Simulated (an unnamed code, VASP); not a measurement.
# FeCo (Wairauite): VASP beside the unnamed code

One calculation is typed for both programs; each brings its own data sets and cutoff. How far apart do they land? The cell is taken from a series of VASP runs on this material, whose earlier steps may have relaxed, scaled or displaced it; both programs get it as it stands.

Main program and level: unnamed code; plane waves, with VASP 6.6.1 beside it; relaxation of cell and atoms at PBEsol with D3(BJ).

## (1) The structure

It takes space group Pm-3m (No. 221, cubic). The conventional cell has a = 2.776 Å, b = 2.776 Å, c = 2.776 Å, α = 90.00°, β = 90.00°, γ = 90.00°. Nearest to Co lie 8 Fe at 2.40 Å. Nearest to Fe lie 8 Co at 2.40 Å. Farther neighbours are not listed.

As a file:

```xyz
2
Lattice="2.7757 0.0000 0.0000 0.0000 2.7757 0.0000 0.0000 0.0000 2.7757" Properties=species:S:1:pos:R:3 pbc="T T T"
Co    0.0000    0.0000    0.0000
Fe    1.3878    1.3878    1.3878
```

## (2) VASP: relaxation of cell and atoms, PBEsol with D3(BJ)

The relaxed volume is the usual yardstick between codes: its relative difference is about their pressure difference at one cell divided by the bulk modulus.

Lines of VASP's logs that name or quote its potential files are left out.

INCAR

```
SYSTEM = FeCo
PREC = Accurate
ENCUT = 450
EDIFF = 1E-06
NELM = 100
ISMEAR = 1
SIGMA = 0.15
LREAL = .FALSE.
ALGO = Normal
GGA = PS
IVDW = 12
NBANDS = 18
ISPIN = 2
MAGMOM = 2 3
LASPH = .TRUE.
LMAXMIX = 4
LORBIT = 11
LWAVE = .FALSE.
LCHARG = .FALSE.
KPAR = 4
IBRION = 2
NSW = 50
ISIF = 3
EDIFFG = -0.006
```

POSCAR

```
FeCo
1.0
    2.7756660951      0.0000000000      0.0000000000
    0.0000000000      2.7756660951      0.0000000000
    0.0000000000      0.0000000000      2.7756660951
Co Fe
1 1
Direct
    0.0000000000      0.0000000000      0.0000000000
    0.5000000000      0.5000000000      0.5000000000
```

KPOINTS

```
Automatic mesh
0
Gamma
16 16 16
0 0 0
```

PAW data sets: Co and Fe (PBE family, release 64).

On the command line:

```sh
$ mpirun -np 4 vasp_std
```

Numbers of over 12 decimals in the logs are rounded to 6 here.

The program printed:

```text
[banner, memory and clock lines left out]
running    4 mpi-ranks, on    1 nodes
 distrk:  each k-point on    1 cores,    4 groups
 distr:  one band on    1 cores,    1 groups

 POSCAR found type information on POSCAR CoFe
 POSCAR found :  2 types and       2 ions
|                                                                             |
|               ----> ADVICE to this user running VASP <----                  |
|                                                                             |
|     You enforced a specific xc type in the INCAR file but a different       |
|     [... a line on the potential file left out ...]
|     I HOPE YOU KNOW WHAT YOU ARE DOING!                                     |
|                                                                             |

 LDA part: xc-table for (Slater+PW92), standard interpolation
 POSCAR, INCAR and KPOINTS ok, starting setup
 FFT: planning ... GRIDC
 FFT: planning ... GRID_SOFT
 FFT: planning ... GRID
 WAVECAR not read
 entering main loop
       N       E                     dE             d eps       ncg     rms          rms(c)
DAV:   1     0.734544621081E+02    0.73454E+02   -0.68781E+03 12520   0.111E+03
DAV:   2    -0.157758807461E+02   -0.89230E+02   -0.80412E+02 11994   0.210E+02
DAV:   3    -0.188076252764E+02   -0.30317E+01   -0.29438E+01 12850   0.505E+01
DAV:   4    -0.188517973570E+02   -0.44172E-01   -0.44140E-01 15334   0.507E+00
DAV:   5    -0.188527422521E+02   -0.94490E-03   -0.94482E-03 13336   0.641E-01    0.174E+01
DAV:   6    -0.169162795567E+02    0.19365E+01   -0.89044E+00 12666   0.596E+01    0.794E+00
DAV:   7    -0.171528450043E+02   -0.23657E+00   -0.30008E+00 14356   0.370E+01    0.110E+01
DAV:   8    -0.167383336794E+02    0.41451E+00   -0.22990E+00 14100   0.282E+01    0.460E+00
DAV:   9    -0.167158500767E+02    0.22484E-01   -0.69059E-02 17794   0.479E+00    0.203E+00
DAV:  10    -0.167009370337E+02    0.14913E-01   -0.66844E-03 18462   0.145E+00    0.420E-01
DAV:  11    -0.167008150750E+02    0.12196E-03   -0.83097E-04 16696   0.473E-01    0.174E-01
DAV:  12    -0.167008565582E+02   -0.41483E-04   -0.84550E-05 17132   0.158E-01    0.624E-02
DAV:  13    -0.167008518531E+02    0.47051E-05   -0.31847E-05 18394   0.110E-01    0.189E-02
DAV:  14    -0.167008521513E+02   -0.29817E-06   -0.48222E-06 10070   0.380E-02
   1 F= -.17439055E+02 E0= -.17439109E+02  d E =-.174391E+02  mag=     4.4007
 curvature:   0.00 expect dE= 0.000E+00 dE for cont linesearch  0.000E+00
 trial: gam= 0.00000 g(F)=  0.000E+00 g(S)=  0.160E-05 ort = 0.000E+00 (trialstep = 0.100E+01)
 search vector abs. value=  0.160E-05
 reached required accuracy - stopping structural energy minimisation
```

From OUTCAR (step 2):

```text
ion  position               nearest neighbor table
   1  0.000  0.000  0.000-   2 2.40   2 2.40   2 2.40   2 2.40   2 2.40   2 2.40   2 2.40   2 2.40

  LATTYP: Found a simple cubic cell.
 ALAT       =     2.7756660951

 Subroutine GETGRP returns: Found 48 space group operations
 (whereof 48 operations were pure point group operations)

The static configuration has the point symmetry O_h .

 Found    165 irreducible k-points:

   k-points           NKPTS =    165   k-points in BZ     NKDIM =    165   number of bands    NBANDS=     18

   dimension x,y,z NGX =    20 NGY =   20 NGZ =   20
   dimension x,y,z NGXF=    40 NGYF=   40 NGZF=   40

   ENCUT  =  450.0 eV  33.07 Ry    5.75 a.u.   4.80  4.80  4.80*2*pi/ulx,y,z

   NELECT =      17.0000    total number of electrons

 k-points in reciprocal lattice and weights: Automatic mesh
   0.00000000  0.00000000  0.00000000       0.000
   0.06250000  0.00000000  0.00000000       0.001
   0.12500000  0.00000000  0.00000000       0.001
   0.18750000  0.00000000  0.00000000       0.001
   0.25000000  0.00000000  0.00000000       0.001
   0.31250000  0.00000000  0.00000000       0.001
   0.37500000  0.00000000  0.00000000       0.001
   0.43750000  0.00000000  0.00000000       0.001
   0.50000000  0.00000000  0.00000000       0.001
[...]
0.50000000  0.50000000  0.43750000       0.001
   0.50000000  0.50000000  0.50000000       0.000

 average (electrostatic) potential at core
       1 -79.8838       2 -40.6605

 E-fermi :   8.8145

 spin component 1
 k-point     1 :       0.0000    0.0000    0.0000
  band No.  band energies     occupation
    ...
      7       6.9050      1.00000
      8       6.9050      1.00000
      9       8.0850      1.00000
     10       8.0850      1.00000
     11       8.0850      1.00000
     12      18.3473      0.00000
     13      18.3473      0.00000
     14      18.3473      0.00000
     15      24.2565      0.00000
     16      24.2565      0.00000
    ...

 k-point     2 :       0.0625    0.0000    0.0000
  band No.  band energies     occupation
    ...
      7       6.8679      1.00000
      8       6.9197      1.00000
      9       8.0149      1.00000
     10       8.0149      1.00000
     11       8.0603      1.00000
     12      17.7267      0.00000
     13      18.5062      0.00000
     14      18.5062      0.00000
     15      24.2806      0.00000
     16      24.7304      0.00000
    ...

 k-point     3 :       0.1250    0.0000    0.0000
  band No.  band energies     occupation
    ...
      7       6.7579      1.00000
      8       6.9627      1.00000
      9       7.8198      1.00000
     10       7.8198      1.00000
     11       7.9872      1.00000
     12      16.3314      0.00000
     13      18.9667      0.00000
     14      18.9667      0.00000
     15      24.3543      0.00000
     16      25.6015      0.00000
    ...

 k-point     4 :       0.1875    0.0000    0.0000
  band No.  band energies     occupation
    ...
      7       6.5785      1.00000
      8       7.0321      1.00000
      9       7.5375      1.00000
     10       7.5375      1.00000
     11       7.8689      1.00000
     12      14.6989      0.00000
     13      19.6889      0.00000
     14      19.6889      0.00000
     15      24.4812      0.00000
     16      26.2783      0.00000
    ...

 k-point     5 :       0.2500    0.0000    0.0000
  band No.  band energies     occupation
    ...
      7       6.3362      1.00000
      8       7.1272      1.00000
      9       7.2115      1.00000
     10       7.2115      1.00000
     11       7.7103      1.00000
     12      13.0605      0.00000
     13      20.6254      0.00000
     14      20.6254      0.00000
     15      24.6676      0.00000
     16      26.7236      0.00000
    ...

 k-point     6 :       0.3125    0.0000    0.0000
  band No.  band energies     occupation
    ...
      7       6.1436      1.00000
      8       6.8789      1.00000
      9       6.8789      1.00000
     10       7.2541      1.00000
     11       7.5181      1.00000
     12      11.5248     -0.00000
     13      21.7330      0.00000
     14      21.7330      0.00000
     15      24.9215      0.00000
     16      27.0906      0.00000
    ...

 Edisp (eV)   -0.73820

  Total       0.00470     0.00470     0.00470    -0.00000     0.00000    -0.00000
  in kB       0.35246     0.35246     0.35246    -0.00000     0.00000    -0.00000
  external pressure =        0.35 kB  Pullay stress =        0.00 kB

  energy-cutoff  :      450.00
  volume of cell :       21.38
      direct lattice vectors                 reciprocal lattice vectors
     2.775666095  0.000000000  0.000000000     0.360273882  0.000000000  0.000000000
     0.000000000  2.775666095  0.000000000     0.000000000  0.360273882  0.000000000
     0.000000000  0.000000000  2.775666095     0.000000000  0.000000000  0.360273882

 POSITION                                       TOTAL-FORCE (eV/Angst)
 -----------------------------------------------------------------------------------
      0.00000      0.00000      0.00000         0.000000      0.000000      0.000000
      1.38783      1.38783      1.38783         0.000000      0.000000      0.000000
 -----------------------------------------------------------------------------------
    total drift:                               -0.000000      0.000000     -0.000000

  FREE ENERGIE OF THE ION-ELECTRON SYSTEM (eV)
  ---------------------------------------------------
  free  energy   TOTEN  =       -17.4390549242 eV

  energy  without entropy=      -17.4392183224  energy(sigma->0) =      -17.43910939

 reached required accuracy - stopping structural energy minimisation

 total charge
# of ion       s       p       d       tot
------------------------------------------
    1        0.515   0.575   7.284   8.374
    2        0.505   0.594   6.219   7.317
--------------------------------------------------
tot          1.020   1.169  13.503  15.692

 magnetization (x)
# of ion       s       p       d       tot
------------------------------------------
    1       -0.009  -0.046   1.776   1.721
    2       -0.003  -0.040   2.703   2.660
--------------------------------------------------
tot         -0.012  -0.086   4.479   4.381

[... 6 further parts left out ...]
```

Dispersion corrections of this kind ignore metallic screening and tend to overbind metals.

[end of part 1 of 2]

[Lines on the potential files, build, host, timing and source positions are cut from VASP's logs without a mark.]

[Logs are printed without paths, hosts, clocks, repeated set-up lines and the standing remarks that a program may print on its own settings, such as how far it seeks lower states.]

[Hosts, paths, dates, database ids (printed as entryN), source tags and the programs' standing remarks are cut or masked in the printed files.]
